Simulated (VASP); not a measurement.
Wanted: the native input for a VASP 6.6.1 run.

- Task: single point
- Functional: PBE
- Potentials or basis: VASP PAW PBE potentials, release 64 (Al, Be)
- Cutoff: 520 eV
- k mesh: 10 × 10 × 10
- Occupations: fermi-dirac, width 0.05 eV
- Spin: no spin polarisation
- Further INCAR settings: ALGO = Normal; EDIFF = 1e-07; NBANDS = 14

The structure of BeAl3 lies in POSCAR:

```
BeAl3
1.0
   -1.9421910000      1.9421910000      3.8518930000
    1.9421910000     -1.9421910000      3.8518930000
    1.9421910000      1.9421910000     -3.8518930000
Al Be
3 1
Direct
    0.4901980000      0.4971220000     -0.0160620000
    0.2478230000      0.7521100000      0.4897040000
    0.7506810000      0.2633190000      0.5002710000
    0.0050460000      0.0009260000     -0.0024850000
```

The cell comes from a database or a generator and needn't be the stable form of this composition.

The cell isn't the ideal one: atoms moved at random, drawn with an rms of 0.05 Å.

These files were run (other wordings do the same):

INCAR

```
PREC = Accurate
ENCUT = 520
EDIFF = 1E-7
ISMEAR = -1
SIGMA = 0.05
LREAL = F
LASPH = T
NELM = 60
ALGO = Normal
ISIF = 2
LWAVE = F
LCHARG = F
GGA = PE
NBANDS = 14
```

KPOINTS

```
Automatic mesh
0
Gamma
  10 10 10
```

Potentials or basis: VASP PAW PBE potentials, release 64 (Al, Be).

Run with:

```console
$ cat potpaw_PBE.64/Al/POTCAR potpaw_PBE.64/Be/POTCAR > POTCAR
$ mpirun -np 1 vasp_std > vasp.out
```

It gave:

```json
{
  "Pressure": "0.8 GPa",
  "Largest force": "0.301 eV/Å",
  "Band gap on the k mesh": "none (metal or under the smearing width)"
}
```

Run time: 3.8 min on 1 thread of Intel(R) Xeon(R) 6975P-C (Granite Rapids), with other jobs on the host, peak memory 0.47 GiB.
